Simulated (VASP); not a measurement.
Wanted: the native input for a VASP 6.6.1 run.

```
Task                   : single point
Functional             : PBEsol
Dispersion             : D3(BJ)
Potentials or basis    : VASP PAW PBE potentials, release 64 (Lu, I, O)
Cutoff                 : 520 eV
k mesh                 : 6 × 6 × 4
Occupations            : gaussian, width 0.02 eV
Spin                   : no spin polarisation
Dipole correction      : no
Further INCAR settings : ALGO = Normal; EDIFF = 1e-07; NBANDS = 47
```

The structure of LuIO lies in POSCAR:

```
LuIO
1.0
    3.7882978286      0.0000000000      0.0000000000
    0.0000000000      3.7882978286      0.0000000000
    0.0000000000      0.0000000000      8.7232524061
Lu I O
2 2 2
Direct
    0.0000000000      0.5000000000      0.3774359155
    0.5000000000      0.0000000000      0.6225640845
    0.5000000000      0.0000000000      0.1676626204
    0.0000000000      0.5000000000      0.8323373796
    0.0000000000      0.0000000000      0.5000000000
    0.5000000000      0.5000000000      0.5000000000
```

The input as run:

INCAR

```
SYSTEM = LuIO
  ALGO = Normal
  EDIFF = 1E-7
  ENCUT = 520
  GGA = PS
  ISIF = 2
  ISMEAR = 0
  IVDW = 12
  LASPH = .True.
  LCHARG = .False.
  LREAL = .False.
  LWAVE = .False.
  NBANDS = 47
  NELM = 100
  PREC = Accurate
  SIGMA = 0.02
```

KPOINTS

```
k-points
0
Gamma
  6 6 4
  0 0 0
```

Potentials or basis: VASP PAW PBE potentials, release 64 (Lu, I, O).

The run is started by

```bash
$ cat potpaw_PBE.64/Lu/POTCAR potpaw_PBE.64/I/POTCAR potpaw_PBE.64/O/POTCAR > POTCAR
$ mpirun -np 1 vasp_std > vasp.out
```

Results of the run:

| Quantity | Value |
| --- | --- |
| Pressure | 0.8 GPa |
| Largest force | 0.179 eV/Å |
| Band gap on the k mesh | 3.13 eV (least direct gap 3.25 eV) |
| Dispersion energy per atom | -0.302 eV |

Caveat: the PAW data sets were made with another functional, which shifts forces and pressure a little; spin-orbit coupling is left out, which moves the levels of the heavy elements.

Run time: 3 min on 1 thread of Intel(R) Xeon(R) 6975P-C (Granite Rapids), on a shared host, peak memory 0.34 GiB.
